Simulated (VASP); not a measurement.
# LuSeO3F (P1) in VASP: a series of runs

LuSeO3F is run at these levels: PBEsol; tasks: single point.

All numbers are computed with VASP 6.6.1; they aren't measurements. Logs are shortened: lines on timing, memory, paths and dates and some standing lists are left out, and cuts for length are marked.

## Step 1: The cell of the first run

The typed cell holds 24 atoms: a = 8.153 Å, b = 8.153 Å, c = 6.528 Å, α = 92.78°, β = 87.22°, γ = 63.66°.

## Step 2: Single point, PBEsol

The input, INCAR:

```
ALGO = Normal
EDIFF = 1E-6
ENCUT = 520
GGA = PS
ISIF = 2
ISMEAR = -1
LASPH = True
LCHARG = False
LREAL = Auto
LWAVE = False
NBANDS = 130
NELM = 60
PREC = Accurate
SIGMA = 0.05
```

The input, KPOINTS:

```
k-points
0
Gamma
  1 1 2
```

The input, POSCAR:

```
LuSeO3F
1.0
   -4.2994010000     -6.9267470000      0.0000000000
    4.2994010000     -6.9267470000      0.0000000000
   -0.6014240000      0.0000000000      6.5004590000
Lu Se O F
4 4 12 4
Direct
    0.1105752550      0.6379579309      0.6260634826
    0.9039675566      0.3532170930      0.3717891306
    0.5906756297      0.1440559839      0.6313400331
    0.4001128455      0.8496368567      0.3647742413
    0.7796013676      0.4818854458      0.8428327907
    0.2152014928      0.5467579089      0.1348366323
    0.3071609596      0.9385608778      0.8528782352
    0.6978349276      0.0533835015      0.1683419586
    0.0640945527      0.6672155414      0.9691315644
    0.9007593149      0.3547939773      0.0272288465
    0.9529119457      0.4970471765      0.6675067099
    0.2332671261      0.7142772263      0.3273153480
    0.0838397045      0.5056144794      0.3165468777
    0.7516622744      0.3311403745      0.6725832745
    0.5973477837      0.1722486806      0.9749003878
    0.4433967989      0.7954098155      0.0103838821
    0.4538843271      0.9707093530      0.6711372228
    0.7157358761      0.2141522807      0.3420066183
    0.5021695059      0.0604899935      0.3148239224
    0.2795733163      0.7978732830      0.6776906062
    0.3131818738      0.3704868094      0.6948124740
    0.6471651201      0.6088501495      0.3502829569
    0.8523262516      0.9001702666      0.6640915665
    0.1570447758      0.1060513066      0.3753734929
```

Potentials or basis: VASP PAW PBE potentials, release 64 (Lu, Se, O, F).

Run with:

```bash
> cat potpaw_PBE.64/Lu/POTCAR potpaw_PBE.64/Se/POTCAR potpaw_PBE.64/O/POTCAR potpaw_PBE.64/F/POTCAR > POTCAR
> mpirun -np 1 vasp_std > vasp.out
```

OUTCAR:

```text
EDIFF = 1E-6
   ENCUT = 520
   GGA = PS
   ISIF = 2
   ISMEAR = -1
   LASPH = True
   LREAL = Auto
   NELM = 60
   PREC = Accurate

 ion  position               nearest neighbor table
   1  0.111  0.638  0.626-  11 2.09  21 2.16  23 2.23   9 2.24  20 2.30  13 2.31  12 2.38   6 3.24
                             2 3.79
   2  0.904  0.353  0.372-  24 2.15  22 2.22  10 2.25  18 2.29  14 2.33  13 2.33  11 2.35   5 3.17
                             1 3.79
   3  0.591  0.144  0.631-  17 2.17  21 2.20  23 2.21  15 2.25  18 2.32  19 2.39  14 2.43   8 3.07
                             4 3.79
   4  0.400  0.850  0.365-  22 2.09  12 2.11  24 2.14  19 2.25  16 2.31  17 2.33  20 2.36   7 3.21
                             3 3.79
   5  0.780  0.482  0.843-  10 1.68  14 1.71  11 1.83   2 3.17
   6  0.215  0.547  0.135-   9 1.68  13 1.70  12 1.87   1 3.24
   7  0.307  0.939  0.853-  16 1.65  20 1.67  17 1.75   4 3.21
   8  0.698  0.053  0.168-  15 1.65  18 1.75  19 1.80   3 3.07
   9  0.064  0.667  0.969-   6 1.68   1 2.24
  10  0.901  0.355  0.027-   5 1.68   2 2.25
  11  0.953  0.497  0.668-   5 1.83   1 2.09   2 2.35
  12  0.233  0.714  0.327-   6 1.87   4 2.11   1 2.38
  13  0.084  0.506  0.317-   6 1.70   1 2.31   2 2.33
  14  0.752  0.331  0.673-   5 1.71   2 2.33   3 2.43
  15  0.597  0.172  0.975-   8 1.65   3 2.25
  16  0.443  0.795  0.010-   7 1.65   4 2.31
  17  0.454  0.971  0.671-   7 1.75   3 2.17   4 2.33
  18  0.716  0.214  0.342-   8 1.75   2 2.29   3 2.32
  19  0.502  0.060  0.315-   8 1.80   4 2.25   3 2.39
  20  0.280  0.798  0.678-   7 1.67   1 2.30   4 2.36
  21  0.313  0.370  0.695-   1 2.16   3 2.20
  22  0.647  0.609  0.350-   4 2.09   2 2.22
  23  0.852  0.900  0.664-   3 2.21   1 2.23
  24  0.157  0.106  0.375-   4 2.14   2 2.15

  LATTYP: Found a base centered monoclinic cell.
 ALAT       =     8.5988020000
 B/A-ratio  =     1.6110958247
 C/A-ratio  =     0.7592013003
 COS(beta)  =    -0.0921267738

  Lattice vectors:

 A1 = (   4.2994010000,  -6.9267470000,   0.0000000000)
 A2 = (   4.2994010000,   6.9267470000,   0.0000000000)
 A3 = (  -0.6014240000,   0.0000000000,   6.5004590000)

Analysis of symmetry for initial positions (statically):
=====================================================================
 Subroutine PRICEL returns:
 Original cell was already a primitive cell.

 Routine SETGRP: Setting up the symmetry group for a
 base centered monoclinic supercell.

 Subroutine GETGRP returns: Found  1 space group operations
 (whereof  1 operations were pure point group operations)
 out of a pool of  4 trial point group operations.

The static configuration has the point symmetry C_1 .

Analysis of symmetry for dynamics (positions and initial velocities):
=====================================================================
 Subroutine PRICEL returns:
 Original cell was already a primitive cell.

 Routine SETGRP: Setting up the symmetry group for a
 base centered monoclinic supercell.

 Subroutine GETGRP returns: Found  1 space group operations
 (whereof  1 operations were pure point group operations)
 out of a pool of  4 trial point group operations.

The dynamic configuration has the point symmetry C_1 .

 Subroutine INISYM returns: Found  1 space group operations
 (whereof  1 operations are pure point group operations),
 and found     1 'primitive' translations

----------------------------------------------------------------------------------------

                                     Primitive cell

  volume of cell :     387.1786

  direct lattice vectors                    reciprocal lattice vectors
    -4.299401000 -6.926747000  0.000000000    -0.116295270 -0.072183956 -0.010759666
     4.299401000 -6.926747000  0.000000000     0.116295270 -0.072183956  0.010759666
    -0.601424000  0.000000000  6.500459000     0.000000000  0.000000000  0.153835291

  length of vectors
     8.152586888  8.152586888  6.528221660     0.137298520  0.137298520  0.153835291

  position of ions in fractional coordinates (direct lattice)
     0.110575255  0.637957931  0.626063483
     0.903967557  0.353217093  0.371789131
     0.590675630  0.144055984  0.631340033
     0.400112845  0.849636857  0.364774241
     0.779601368  0.481885446  0.842832791
     0.215201493  0.546757909  0.134836632
[... 16 lines left out ...]
     0.852326252  0.900170267  0.664091566
     0.157044776  0.106051307  0.375373493

  ion indices of the primitive-cell ions
   primitive index   ion index
                 1           1
                 2           2
                 3           3
                 4           4
                 5           5
                 6           6
[... 16 lines left out ...]
                23          23
                24          24

----------------------------------------------------------------------------------------

 KPOINTS: k-points

Automatic generation of k-mesh.
 Grid dimensions read from file:
 generate k-points for:    1    1    2

 Generating k-lattice:

  Cartesian coordinates                     Fractional coordinates (reciprocal lattice)
    -0.116295270 -0.072183956 -0.010759666     1.000000000  0.000000000  0.000000000
     0.116295270 -0.072183956  0.010759666     0.000000000  1.000000000  0.000000000
     0.000000000  0.000000000  0.076917645     0.000000000  0.000000000  0.500000000

  Length of vectors
     0.137298520  0.137298520  0.076917645

  Shift w.r.t. Gamma in fractional coordinates (k-lattice)
     0.000000000  0.000000000  0.000000000

 Subroutine IBZKPT returns following result:
 ===========================================

 Found      2 irreducible k-points:

 Following reciprocal coordinates:
            Coordinates               Weight
  0.000000  0.000000  0.000000      1.000000
  0.000000  0.000000  0.500000      1.000000
   k-points           NKPTS =      2   k-points in BZ     NKDIM =      2   number of bands    NBANDS=    130
   number of dos      NEDOS =    301   number of ions     NIONS =     24
   total plane-waves  NPLWV = 204800
   dimension x,y,z NGX =    64 NGY =   64 NGZ =   50
   dimension x,y,z NGXF=   128 NGYF=  128 NGZF=  100
   ions per type =               4   4  12   4
   NGX,Y,Z   is equivalent  to a cutoff of  13.05, 13.05, 12.73 a.u.
   NGXF,Y,Z  is equivalent  to a cutoff of  26.10, 26.10, 25.47 a.u.
 SYSTEM =  unknown system
   PREC   = accura    normal or accurate (medium, high low for compatibility)
   ISTART =      0    job   : 0-new  1-cont  2-samecut
   ICHARG =      2    charge: 1-file 2-atom 10-const
   ISPIN  =      1    spin polarized calculation?
   LNONCOLLINEAR =      F non collinear calculations
   LSORBIT =      F    spin-orbit coupling
   LASPH  =      T    aspherical Exc in radial PAW
   ENCUT  =  520.0 eV  38.22 Ry    6.18 a.u.  15.16 15.16 12.14*2*pi/ulx,y,z
   NELM   =     60;   NELMIN=  2; NELMDL= -5     # of ELM steps
   EDIFF  = 0.1E-05   stopping-criterion for ELM
   LREAL  =      T    real-space projection
   EDIFFG = 0.1E-04   stopping-criterion for IOM
   NSW    =      0    number of steps for IOM
   IBRION =     -1    ionic relax: 0-MD 1-quasi-New 2-CG
   NFREE  =      0    steps in history (QN), initial steepest desc. (CG)
   ISIF   =      2    stress and relaxation
   ISYM   =      2    0-nonsym 1-usesym 2-fastsym
   POTIM  = 0.5000    time-step for ionic-motion
   TEBEG  =    0.0;   TEEND  =   0.0 temperature during run
   PSTRESS=    0.0 pullay stress
   NELECT =     224.0000    total number of electrons
   NUPDOWN=      -1.0000    fix difference up-down
   EMIN   =  10.00;   EMAX   =-10.00  energy-range for DOS
   EFERMI =   0.00;   METHOD = LEGACY
   ISMEAR =    -1;   SIGMA  =   0.05  broadening in eV -4-tet -1-fermi 0-gaus
   EFERMI_NEDOS =   21; number of points for ismear=-14 and -15
   IALGO  =     38    algorithm
   IMIX   =      4    mixing-type and parameters
     AMIX     =   0.40;   BMIX     =  1.00
     AMIX_MAG =   1.60;   BMIX_MAG =  1.00
  volume/ion in A,a.u.               =      16.13       108.87
  Fermi-wavevector in a.u.,A,eV,Ry     =   1.364124  2.577820 25.318174  1.860833
  Thomas-Fermi vector in A             =   2.490467
   LORBIT       =      0    0 simple, 1 ext, 2 COOP (PROOUT), +10 PAW based schemes
   GGA     = PS    functional components
   LHFCALC =     F    Hartree Fock is set to
   AEXX    =    0.0000 exact exchange contribution
   IVDW    =     0    specifies the selected vdW correction
   LEPSILON=     F    determine dielectric tensor
   LRPA    =     F    only Hartree local field effects (RPA)
 non-spin polarized calculation
  energy-cutoff  :      520.00
  volume of cell :      387.18
 maximum number of plane-waves:     10432
 NGX is ok and might be reduce to    64
   NGX = 31   NGY = 31   NGZ = 25

 number of electron     223.9999996 magnetization

 Free energy of the ion-electron system (eV)
  ---------------------------------------------------
  ext. energy  EPLUGINS =         0.00000000
  ---------------------------------------------------
  free energy    TOTEN  =      -161.17513528 eV

  energy without entropy =     -161.17513528  energy(sigma->0) =     -161.17513528

 E-fermi :   1.3882     XC(G=0):  -9.4265

 val. band max:        0.0925591634   @ k =   0.0000   0.0000   0.0000
 cond. band min:       3.9703014966   @ k =   0.0000   0.0000   0.0000
 fundamental gap:      3.8777423332
 Fermi energy:         1.3881811359

 k-point     1 :       0.0000    0.0000    0.0000
  band No.  band energies     occupation
      1     -53.8303      2.00000
      2     -53.7987      2.00000
      3     -53.4358      2.00000
      4     -53.2773      2.00000
      5     -25.1328      2.00000
      6     -25.0094      2.00000
[... 116 lines left out ...]
    123       6.1410      0.00000
    124       6.2493      0.00000

 k-point     2 :       0.0000    0.0000    0.5000
  band No.  band energies     occupation
      1     -53.8303      2.00000
      2     -53.7987      2.00000
      3     -53.4358      2.00000
      4     -53.2773      2.00000
      5     -25.1325      2.00000
      6     -25.0094      2.00000
[... 116 lines left out ...]
    123       6.2704      0.00000
    124       6.2970      0.00000
 [bands above 124 left out]

------------------------ aborting loop because EDIFF is reached ----------------------------------------

  FORCE on cell =-STRESS in cart. coord.  units (eV):
  Direction    XX          YY          ZZ          XY          YZ          ZX
  --------------------------------------------------------------------------------------
  -------------------------------------------------------------------------------------
  Total       -0.0718012     -1.4775849      1.0422407     -1.0438714     -1.2480792     -0.7949511
  in kB       -0.2971194     -6.1143701      4.3128794     -4.3196273     -5.1646565     -3.2895744
  external PRESSURE =      -0.6995367 kB  Pullay stress =       0.0000000 kB

 VOLUME and BASIS-vectors are now :
 -----------------------------------------------------------------------------
  energy-cutoff  :      520.00
  volume of cell :      387.18
      direct lattice vectors                 reciprocal lattice vectors
    -4.299401000 -6.926747000  0.000000000    -0.116295270 -0.072183956 -0.010759666
     4.299401000 -6.926747000  0.000000000     0.116295270 -0.072183956  0.010759666
    -0.601424000  0.000000000  6.500459000     0.000000000  0.000000000  0.153835291

 POSITION                                       TOTAL-FORCE (eV/Angst)
 -----------------------------------------------------------------------------------
      1.89090     -5.18490      4.06970         0.606937     -1.102514     -0.290143
     -2.59150     -8.70820      2.41680         0.342315     -0.225086     -0.097186
     -2.29990     -5.08930      4.10400         0.083799     -0.653229      0.531780
      1.71330     -8.65670      2.37120         0.116070     -0.407685      0.250225
     -1.78690     -8.73800      5.47880        -0.068109     -1.192571     -0.047283
      1.34440     -5.27790      0.87650         0.068811     -1.398579      0.601731
[... 16 lines left out ...]
     -0.19370    -12.13910      4.31690         0.046339      0.075690     -0.368097
     -0.44500     -1.82240      2.44010         0.792627      0.280651     -0.159986
 -----------------------------------------------------------------------------------
    total drift:                                0.003606      0.000951      0.008698

  FREE ENERGIE OF THE ION-ELECTRON SYSTEM (eV)
  ---------------------------------------------------
  free  energy   TOTEN  =      -161.1751352754 eV

  energy  without entropy=     -161.1751352754  energy(sigma->0) =     -161.17513528
```

Wall time 7.4 min (1 thread of Oxide Virtual Turin-like, shared host); peak memory 0.47 GiB.

What came out:

```
Free energy            : -161.1751 eV
Pressure               : -0.1 GPa
Largest force          : 2.672 eV/Å
Band gap on the k mesh : 3.88 eV
```

Forces in eV/Å, atoms in the order of the input:
```
Lu   0.607 -1.103 -0.290
Lu   0.342 -0.225 -0.097
Lu   0.084 -0.653  0.532
Lu   0.116 -0.408  0.250
Se  -0.068 -1.193 -0.047
Se   0.069 -1.399  0.602
Se   1.516 -1.170  0.069
Se  -0.072  0.827  0.327
O    0.178 -0.398  0.350
O   -0.425  0.110  0.276
O    0.506  2.603  0.326
O   -0.330  2.207 -1.267
O    0.148  0.841  0.350
O   -0.264  0.282 -0.191
O    0.671 -0.090 -0.871
O   -0.711 -0.085  1.293
O   -0.274 -0.062  0.337
O   -0.248  0.445 -0.251
O   -1.008 -1.489 -0.226
O   -0.421  1.614 -0.864
F   -0.602 -0.740 -0.176
F   -0.653 -0.273  0.096
F    0.046  0.076 -0.368
F    0.793  0.281 -0.160
```

Stress tensor (GPa, compression positive):
```
-0.03 -0.43 -0.33
-0.43 -0.61 -0.52
-0.33 -0.52  0.43
```

Caveat: the k points lie up to 0.86 Å⁻¹ apart; the PAW data sets were made with another functional, which shifts forces and pressure a little; spin-orbit coupling is left out, which moves the levels of the heavy elements.

[end of part 1 of 2]
